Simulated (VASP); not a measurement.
# MgSi10N16 (a cell with a defect) in VASP: notebook

Runs on MgSi10N16 (a cell with a defect). Level: PBE. Tasks: single point.

Everything below comes from runs of VASP 6.6.1. Logs are shortened: lines on timing, memory, paths and dates and some standing lists are left out, and cuts for length are marked.

## 1. The cell of the first run

The cell holds a defect, 27 atoms: a = 7.664 Å, b = 7.664 Å, c = 5.853 Å, α = 90.00°, β = 90.00°, γ = 120.00°.

## 2. Single point, PBE

INCAR

```
SYSTEM = MgSi10N16
PREC = Accurate
ENCUT = 520
EDIFF = 1E-6
ISMEAR = -1
SIGMA = 0.01
LREAL = .False.
LASPH = .True.
NELM = 120
ALGO = Normal
ISIF = 2
LWAVE = .False.
LCHARG = .False.
GGA = PE
NELECT = 128.0
NBANDS = 80
GGA_COMPAT = .False.
```

KPOINTS

```
Automatic mesh
0
Gamma
  1 1 1
  0.25 0.25 0.25
```

POSCAR

```
MgSi10N16
1.0
    7.6639217100      0.0000000000      0.0000000000
   -3.8319608600      6.6371509000      0.0000000000
    0.0000000000      0.0000000000      5.8525451500
Si Mg N
10 1 16
Direct
    0.2187031732      0.8428574095      0.3803618200
    0.8260042034      0.5794610864      0.1263278610
    0.1824246406      0.4167064792      0.3767066599
    0.5507810948      0.6880865498      0.3755351878
    0.7664122319      0.1521178809      0.1261481879
    0.2188842632      0.8434252714      0.8670112878
    0.8133387956      0.5689524641      0.6267183505
    0.1824499863      0.4169194176      0.8710679119
    0.5509398845      0.6888994245      0.8746203676
    0.7595388245      0.1547373399      0.6264641325
    0.4170448091      0.2591245606      0.1278943897
    0.3175840080      0.6829791172      0.3705373036
    0.6984503638      0.3291269352      0.1299984991
    0.9621937861      0.6612389412      0.3775094441
    0.2608962477      0.9647788474      0.1240749121
    0.6896239586      0.7061092496      0.1254601947
    0.3961480162      0.4151132170      0.3787029886
    0.0376858977      0.3085431287      0.1235334196
    0.6971308040      0.0091967912      0.3754159105
    0.3173221005      0.6832099801      0.8691530871
    0.6876478864      0.3240081423      0.6311194074
    0.9624244188      0.6619823663      0.8751248815
    0.2638618491      0.9709918889      0.6236135567
    0.6889549145      0.7084662171      0.6252821111
    0.3963670074      0.4162425155      0.8784048561
    0.0351316862      0.3097322438      0.6236979020
    0.6967112198      0.0085276173      0.8768555183
```

Potentials or basis: VASP PAW PBE potentials, release 64 (Si, Mg, N).

Command:

```console
$ cat potpaw_PBE.64/Si/POTCAR potpaw_PBE.64/Mg/POTCAR potpaw_PBE.64/N/POTCAR > POTCAR
$ mpirun -np 1 vasp_std > vasp.out
```

OUTCAR:

```text
SYSTEM = MgSi10N16
   PREC = Accurate
   ENCUT = 520
   EDIFF = 1E-6
   ISMEAR = -1
   LREAL = .False.
   LASPH = .True.
   NELM = 120
   ISIF = 2
   GGA = PE
   NELECT = 128.0

 ion  position               nearest neighbor table
   1  0.219  0.843  0.380-  23 1.66  15 1.71  12 1.73  14 1.75   6 2.85   6 3.00   2 3.04   7 3.10
                            11 3.13   3 3.14
   2  0.826  0.579  0.126-  13 1.66  14 1.73  22 1.73  16 1.75  11 2.86   7 2.93   7 2.93   4 3.00
                             9 3.01   1 3.04   6 3.06   5 3.07
   3  0.182  0.417  0.377-  17 1.64  26 1.76  12 1.77  18 1.79   4 2.53   8 2.89   8 2.96  11 3.00
                             1 3.14
   4  0.551  0.688  0.376-  24 1.77  12 1.77  16 1.77  17 1.82  19 2.13   3 2.53   9 2.92   9 2.93
                             7 2.98   2 3.00  11 3.25
   5  0.766  0.152  0.126-  13 1.68  19 1.74  27 1.74  18 1.81  10 2.93  10 2.93   2 3.07  11 3.17

   6  0.219  0.843  0.867-  23 1.66  15 1.71  20 1.73  22 1.75   1 2.85   1 3.00   2 3.06   7 3.09
                             8 3.14  11 3.15
   7  0.813  0.569  0.627-  21 1.63  24 1.75  22 1.76  14 1.77   2 2.93   2 2.93   9 2.97   4 2.98
                            10 2.99   6 3.09   1 3.10
   8  0.182  0.417  0.871-  25 1.64  26 1.77  20 1.77  18 1.78   9 2.54   3 2.89   3 2.96  11 3.02
                             6 3.14
   9  0.551  0.689  0.875-  24 1.76  20 1.77  16 1.78  25 1.82  27 2.12   8 2.54   4 2.92   4 2.93
                             7 2.97   2 3.01  11 3.27
  10  0.760  0.155  0.626-  21 1.64  27 1.76  19 1.76  26 1.83   5 2.93   5 2.93   7 2.99
  11  0.417  0.259  0.128-  13 1.94  25 1.95  17 1.95  15 1.95   2 2.86   3 3.00   8 3.02   1 3.13
                             6 3.15   5 3.17   4 3.25   9 3.27
  12  0.318  0.683  0.371-   1 1.73   3 1.77   4 1.77
  13  0.698  0.329  0.130-   2 1.66   5 1.68  11 1.94
  14  0.962  0.661  0.378-   2 1.73   1 1.75   7 1.77
  15  0.261  0.965  0.124-   1 1.71   6 1.71  11 1.95
  16  0.690  0.706  0.125-   2 1.75   4 1.77   9 1.78
  17  0.396  0.415  0.379-   3 1.64   4 1.82  11 1.95
  18  0.038  0.309  0.124-   8 1.78   3 1.79   5 1.81
  19  0.697  0.009  0.375-   5 1.74  10 1.76   4 2.13
  20  0.317  0.683  0.869-   6 1.73   8 1.77   9 1.77
  21  0.688  0.324  0.631-   7 1.63  10 1.64
  22  0.962  0.662  0.875-   2 1.73   6 1.75   7 1.76
  23  0.264  0.971  0.624-   6 1.66   1 1.66
  24  0.689  0.708  0.625-   7 1.75   9 1.76   4 1.77
  25  0.396  0.416  0.878-   8 1.64   9 1.82  11 1.95
  26  0.035  0.310  0.624-   3 1.76   8 1.77  10 1.83
  27  0.697  0.009  0.877-   5 1.74  10 1.76   9 2.12

  LATTYP: Found a hexagonal cell.
 ALAT       =     7.6639217100
 C/A-ratio  =     0.7636488695

  Lattice vectors:

 A1 = (   7.6639217100,   0.0000000000,   0.0000000000)
 A2 = (  -3.8319608600,   6.6371509000,   0.0000000000)
 A3 = (   0.0000000000,   0.0000000000,   5.8525451500)

Analysis of symmetry for initial positions (statically):
=====================================================================
 Subroutine PRICEL returns:
 Original cell was already a primitive cell.

 Routine SETGRP: Setting up the symmetry group for a
 hexagonal supercell.

 Subroutine GETGRP returns: Found  1 space group operations
 (whereof  1 operations were pure point group operations)
 out of a pool of 24 trial point group operations.

The static configuration has the point symmetry C_1 .

Analysis of symmetry for dynamics (positions and initial velocities):
=====================================================================
 Subroutine PRICEL returns:
 Original cell was already a primitive cell.

 Routine SETGRP: Setting up the symmetry group for a
 hexagonal supercell.

 Subroutine GETGRP returns: Found  1 space group operations
 (whereof  1 operations were pure point group operations)
 out of a pool of 24 trial point group operations.

The dynamic configuration has the point symmetry C_1 .

 Subroutine INISYM returns: Found  1 space group operations
 (whereof  1 operations are pure point group operations),
 and found     1 'primitive' translations

----------------------------------------------------------------------------------------

                                     Primitive cell

  volume of cell :     297.6991

  direct lattice vectors                    reciprocal lattice vectors
     7.663921710  0.000000000  0.000000000     0.130481500  0.075333529  0.000000000
    -3.831960860  6.637150900  0.000000000     0.000000000  0.150667058  0.000000000
     0.000000000  0.000000000  5.852545150     0.000000000  0.000000000  0.170865833

[... 63 lines left out ...]

 KPOINTS: Automatic mesh

Automatic generation of k-mesh.
 Grid dimensions read from file:
 generate k-points for:    1    1    1

 Generating k-lattice:

  Cartesian coordinates                     Fractional coordinates (reciprocal lattice)
     0.130481500  0.075333529  0.000000000     1.000000000 -0.000000000  0.000000000
     0.000000000  0.150667058  0.000000000     0.000000000  1.000000000  0.000000000
     0.000000000  0.000000000  0.170865833     0.000000000  0.000000000  1.000000000

  Length of vectors
     0.150667058  0.150667058  0.170865833

  Shift w.r.t. Gamma in fractional coordinates (k-lattice)
     0.250000000  0.250000000  0.250000000

 Subroutine IBZKPT returns following result:
 ===========================================

 Found      6 irreducible k-points:

 Following reciprocal coordinates:
            Coordinates               Weight
  0.250000  0.250000  0.250000      2.000000
 -0.250000  0.500000  0.250000      2.000000
  0.500000  0.250000  0.250000      2.000000
 -0.250000 -0.250000  0.250000      2.000000
  0.250000  0.500000  0.250000      2.000000
  0.500000 -0.250000  0.250000      2.000000
   k-points           NKPTS =      6   k-points in BZ     NKDIM =      6   number of bands    NBANDS=     80
   number of dos      NEDOS =    301   number of ions     NIONS =     27
   total plane-waves  NPLWV = 172800
   dimension x,y,z NGX =    60 NGY =   60 NGZ =   48
   dimension x,y,z NGXF=   120 NGYF=  120 NGZF=   96
   ions per type =              10   1  16
   NGX,Y,Z   is equivalent  to a cutoff of  13.02, 13.02, 13.63 a.u.
   NGXF,Y,Z  is equivalent  to a cutoff of  26.03, 26.03, 27.27 a.u.
 SYSTEM =  MgSi10N16
   PREC   = accura    normal or accurate (medium, high low for compatibility)
   ISTART =      0    job   : 0-new  1-cont  2-samecut
   ICHARG =      2    charge: 1-file 2-atom 10-const
   ISPIN  =      1    spin polarized calculation?
   LNONCOLLINEAR =      F non collinear calculations
   LSORBIT =      F    spin-orbit coupling
   LASPH  =      T    aspherical Exc in radial PAW
   ENCUT  =  520.0 eV  38.22 Ry    6.18 a.u.  14.25 14.25 10.88*2*pi/ulx,y,z
   NELM   =    120;   NELMIN=  2; NELMDL= -5     # of ELM steps
   EDIFF  = 0.1E-05   stopping-criterion for ELM
   LREAL  =      F    real-space projection
   EDIFFG = 0.1E-04   stopping-criterion for IOM
   NSW    =      0    number of steps for IOM
   IBRION =     -1    ionic relax: 0-MD 1-quasi-New 2-CG
   NFREE  =      0    steps in history (QN), initial steepest desc. (CG)
   ISIF   =      2    stress and relaxation
   ISYM   =      2    0-nonsym 1-usesym 2-fastsym
   POTIM  = 0.5000    time-step for ionic-motion
   TEBEG  =    0.0;   TEEND  =   0.0 temperature during run
   PSTRESS=    0.0 pullay stress
   NELECT =     128.0000    total number of electrons
   NUPDOWN=      -1.0000    fix difference up-down
   EMIN   =  10.00;   EMAX   =-10.00  energy-range for DOS
   EFERMI =   0.00;   METHOD = LEGACY
   ISMEAR =    -1;   SIGMA  =   0.01  broadening in eV -4-tet -1-fermi 0-gaus
   EFERMI_NEDOS =   21; number of points for ismear=-14 and -15
   IALGO  =     38    algorithm
   IMIX   =      4    mixing-type and parameters
     AMIX     =   0.40;   BMIX     =  1.00
     AMIX_MAG =   1.60;   BMIX_MAG =  1.00
  volume/ion in A,a.u.               =      11.03        74.41
  Fermi-wavevector in a.u.,A,eV,Ry     =   1.235622  2.334987 20.772856  1.526762
  Thomas-Fermi vector in A             =   2.370264
   LORBIT       =      0    0 simple, 1 ext, 2 COOP (PROOUT), +10 PAW based schemes
   GGA     = PE    functional components
   LHFCALC =     F    Hartree Fock is set to
   AEXX    =    0.0000 exact exchange contribution
   IVDW    =     0    specifies the selected vdW correction
   LEPSILON=     F    determine dielectric tensor
   LRPA    =     F    only Hartree local field effects (RPA)
 non-spin polarized calculation
  energy-cutoff  :      520.00
  volume of cell :      297.70
 maximum number of plane-waves:      8005
 NGX is ok and might be reduce to    60
   NGX = 29   NGY = 29   NGZ = 21

 number of electron     128.0000000 magnetization

 Free energy of the ion-electron system (eV)
  ---------------------------------------------------
  ext. energy  EPLUGINS =         0.00000000
  ---------------------------------------------------
  free energy    TOTEN  =      -168.89249342 eV

  energy without entropy =     -168.89249342  energy(sigma->0) =     -168.89249342

 E-fermi :   6.5622     XC(G=0): -10.7232

 val. band max:        6.3047939877   @ k =   0.5000   0.2500   0.2500
 cond. band min:      10.3162906929   @ k =   0.5000   0.2500   0.2500
 fundamental gap:      4.0114967052
 Fermi energy:         6.5622016650

 k-point     1 :       0.2500    0.2500    0.2500
  band No.  band energies     occupation
      1     -12.1640      2.00000
      2     -11.4936      2.00000
      3     -11.0420      2.00000
      4     -10.9546      2.00000
      5     -10.3271      2.00000
      6     -10.0725      2.00000
[... 463 lines left out ...]
     75      12.1864      0.00000
     76      12.2440      0.00000
 [bands above 76 left out]

------------------------ aborting loop because EDIFF is reached ----------------------------------------

  FORCE on cell =-STRESS in cart. coord.  units (eV):
  Direction    XX          YY          ZZ          XY          YZ          ZX
  --------------------------------------------------------------------------------------
  -------------------------------------------------------------------------------------
  Total       82.8763650     66.9390965     62.7674110      0.0686789      0.3098039      0.3826046
  in kB      446.0296737    360.2573954    337.8059335      0.3696208      1.6673240      2.0591278
  external PRESSURE =     381.3643342 kB  Pullay stress =       0.0000000 kB

 VOLUME and BASIS-vectors are now :
 -----------------------------------------------------------------------------
  energy-cutoff  :      520.00
  volume of cell :      297.70
      direct lattice vectors                 reciprocal lattice vectors
     7.663921710  0.000000000  0.000000000     0.130481500  0.075333529  0.000000000
    -3.831960860  6.637150900  0.000000000     0.000000000  0.150667058  0.000000000
     0.000000000  0.000000000  5.852545150     0.000000000  0.000000000  0.170865833

 POSITION                                       TOTAL-FORCE (eV/Angst)
 -----------------------------------------------------------------------------------
     -1.55367      5.59417      2.22608        -0.038221     -0.092671      0.024348
      4.10996      3.84597      0.73934        -0.004818     -0.029186     -0.009963
     -0.19871      2.76574      2.20469        -0.064987      0.007349     -0.026772
      1.58442      4.56693      2.19784         0.036252     -0.038413      0.029147
      5.29081      1.00963      0.73829         0.059204      0.079658     -0.005168
     -1.55446      5.59794      5.07422        -0.041990     -0.091791      0.035791
[... 19 lines left out ...]
     -0.91764      2.05574      3.65022        -0.025637     -0.079620      0.054926
      5.30686      0.05660      5.13184        -0.016403      0.079185      0.007907
 -----------------------------------------------------------------------------------
    total drift:                               -0.000157     -0.000889      0.000218

  FREE ENERGIE OF THE ION-ELECTRON SYSTEM (eV)
  ---------------------------------------------------
  free  energy   TOTEN  =      -168.8924934234 eV

  energy  without entropy=     -168.8924934234  energy(sigma->0) =     -168.89249342
```

It took 7.1 min on 1 thread of Intel Xeon 8259CL, shared host; peak memory 0.46 GiB.

What came out:

```
Free energy   : -168.8925 eV
Largest force : 0.122 eV/Å
```

Forces on the atoms (eV/Å):
```
Si  -0.038 -0.093  0.024
Si  -0.005 -0.029 -0.010
Si  -0.065  0.007 -0.027
Si   0.036 -0.038  0.029
Si   0.059  0.080 -0.005
Si  -0.042 -0.092  0.036
Si  -0.001 -0.020 -0.026
Si  -0.064  0.010 -0.013
Si   0.035 -0.041  0.018
Si   0.051  0.060 -0.039
Mg  -0.009  0.060 -0.011
N   -0.075 -0.017  0.074
N    0.026 -0.012 -0.071
N    0.074  0.096 -0.002
N    0.032 -0.019 -0.029
N   -0.021  0.002  0.035
N    0.022  0.000 -0.052
N   -0.032 -0.079  0.067
N   -0.030  0.059  0.006
N   -0.057 -0.006  0.083
N    0.015  0.009 -0.076
N    0.062  0.079 -0.041
N    0.032  0.027 -0.023
N   -0.021 -0.009  0.030
N    0.060 -0.034 -0.040
N   -0.026 -0.080  0.055
N   -0.016  0.079  0.008
```

Levels at points of the mesh, in eV from the Fermi level:
| k point | band 62 | band 63 | band 64 | band 65 | band 66 | band 67 |
| --- | --- | --- | --- | --- | --- | --- |
| (0.25, 0.25, 0.25) | -0.79 | -0.71 | -0.30 | 3.95 | 3.96 | 4.20 |

Caveat: the cell carries a net charge on a neutralising background, which shifts energy and pressure; the cell is charged against a uniform background, so pressure and absolute levels hang on convention.

## 3. Single point, PBE

INCAR

```
SYSTEM = MgSi10N16
  PREC = Accurate
  ENCUT = 520
  EDIFF = 1E-6
  ISMEAR = -1
  SIGMA = 0.01
  LREAL = .FALSE.
  LASPH = .TRUE.
  NELM = 120
  ALGO = Normal
  ISIF = 2
  LWAVE = .FALSE.
  LCHARG = .FALSE.
  GGA = PE
  NELECT = 128.0
  NBANDS = 80
  GGA_COMPAT = .FALSE.
```

KPOINTS is that of step 2.

POSCAR

```
MgSi10N16
1.0
    7.6639217100      0.0000000000      0.0000000000
   -3.8319608600      6.6371509000      0.0000000000
    0.0000000000      0.0000000000      5.8525451500
Si Mg N
10 1 16
Direct
    0.2193912060      0.8418471302      0.3670824374
    0.8137174427      0.5675222126      0.1265904824
    0.1826331255      0.4150654001      0.3710860562
    0.5510555858      0.6869080170      0.3746364868
    0.7596269262      0.1531485649      0.1264401775
    0.2191253320      0.8414167795      0.8804836962
    0.8263418156      0.5779945640      0.6262653194
    0.1826113013      0.4149790311      0.8767590547
    0.5510665512      0.6867440803      0.8756631232
    0.7666909218      0.1505564848      0.6261367169
    0.4174622889      0.2577323873     -0.3720488409
    0.3176005661      0.6814028717      0.3697667536
    0.6879559985      0.3226019644      0.1306902833
    0.9628214647      0.6605682680      0.3750399260
    0.2645064952      0.9695186935      0.1237078877
    0.6892848611      0.7070275978      0.1253365691
    0.3964938135      0.4142279499      0.3778978648
    0.0352604540      0.3078639763      0.1236981897
    0.6968738964      0.0071226610      0.3768384001
    0.3176959336      0.6812821684      0.8711698366
    0.6988192856      0.3276879815      0.6297533291
    0.9625676335      0.6599819737      0.8774255298
    0.2614420944      0.9633153007      0.6240558296
    0.6897969847      0.7045226824      0.6254496491
    0.3964792923      0.4137252743      0.8784353449
    0.0379103623      0.3067365766      0.6237039590
    0.6971329610      0.0075432322      0.8753563210
```

Potentials or basis: VASP PAW PBE potentials, release 64 (Si, Mg, N).

Command:

```console
$ cat potpaw_PBE.64/Si/POTCAR potpaw_PBE.64/Mg/POTCAR potpaw_PBE.64/N/POTCAR > POTCAR
$ mpirun -np 1 vasp_std > vasp.out
```

It took 7.5 min on 1 thread of Intel Xeon 8259CL, shared host; peak memory 0.46 GiB.

The run converged. Its results:

| Property | Result |
| --- | --- |
| Free energy | -168.8943 eV |
| Largest force | 0.115 eV/Å |

Forces on the atoms (eV/Å):
```
Si  -0.048 -0.087  0.039
Si   0.000 -0.012 -0.022
Si  -0.067  0.008 -0.011
Si   0.034 -0.040  0.018
Si   0.052  0.061 -0.038
Si  -0.035 -0.096  0.005
Si  -0.002 -0.019 -0.011
Si  -0.063  0.020 -0.017
Si   0.033 -0.044  0.018
Si   0.041  0.079 -0.013
Mg  -0.007  0.045 -0.020
N   -0.067 -0.010  0.071
N    0.021  0.007 -0.073
N    0.060  0.076 -0.039
N    0.029  0.024 -0.010
N   -0.022 -0.016  0.031
N    0.060 -0.019 -0.028
N   -0.023 -0.070  0.059
N   -0.014  0.072  0.007
N   -0.078 -0.011  0.062
N    0.038 -0.012 -0.066
N    0.069  0.091 -0.001
N    0.033 -0.024 -0.011
N   -0.017 -0.002  0.029
N    0.027 -0.006 -0.044
N   -0.029 -0.073  0.054
N   -0.026  0.058  0.011
```

Levels at points of the mesh, in eV from the Fermi level:
```tsv
k point	band 60	band 61	band 62	band 63	band 64	band 65	band 66	band 67	band 68	band 69
(0.25, 0.25, 0.25)	-1.35	-1.22	-0.78	-0.70	-0.29	3.95	3.96	4.21	4.23	4.46
```

Caveat: the cell carries a net charge on a neutralising background, which shifts energy and pressure; the cell is charged against a uniform background, so pressure and absolute levels hang on convention.

[end of part 1 of 3]
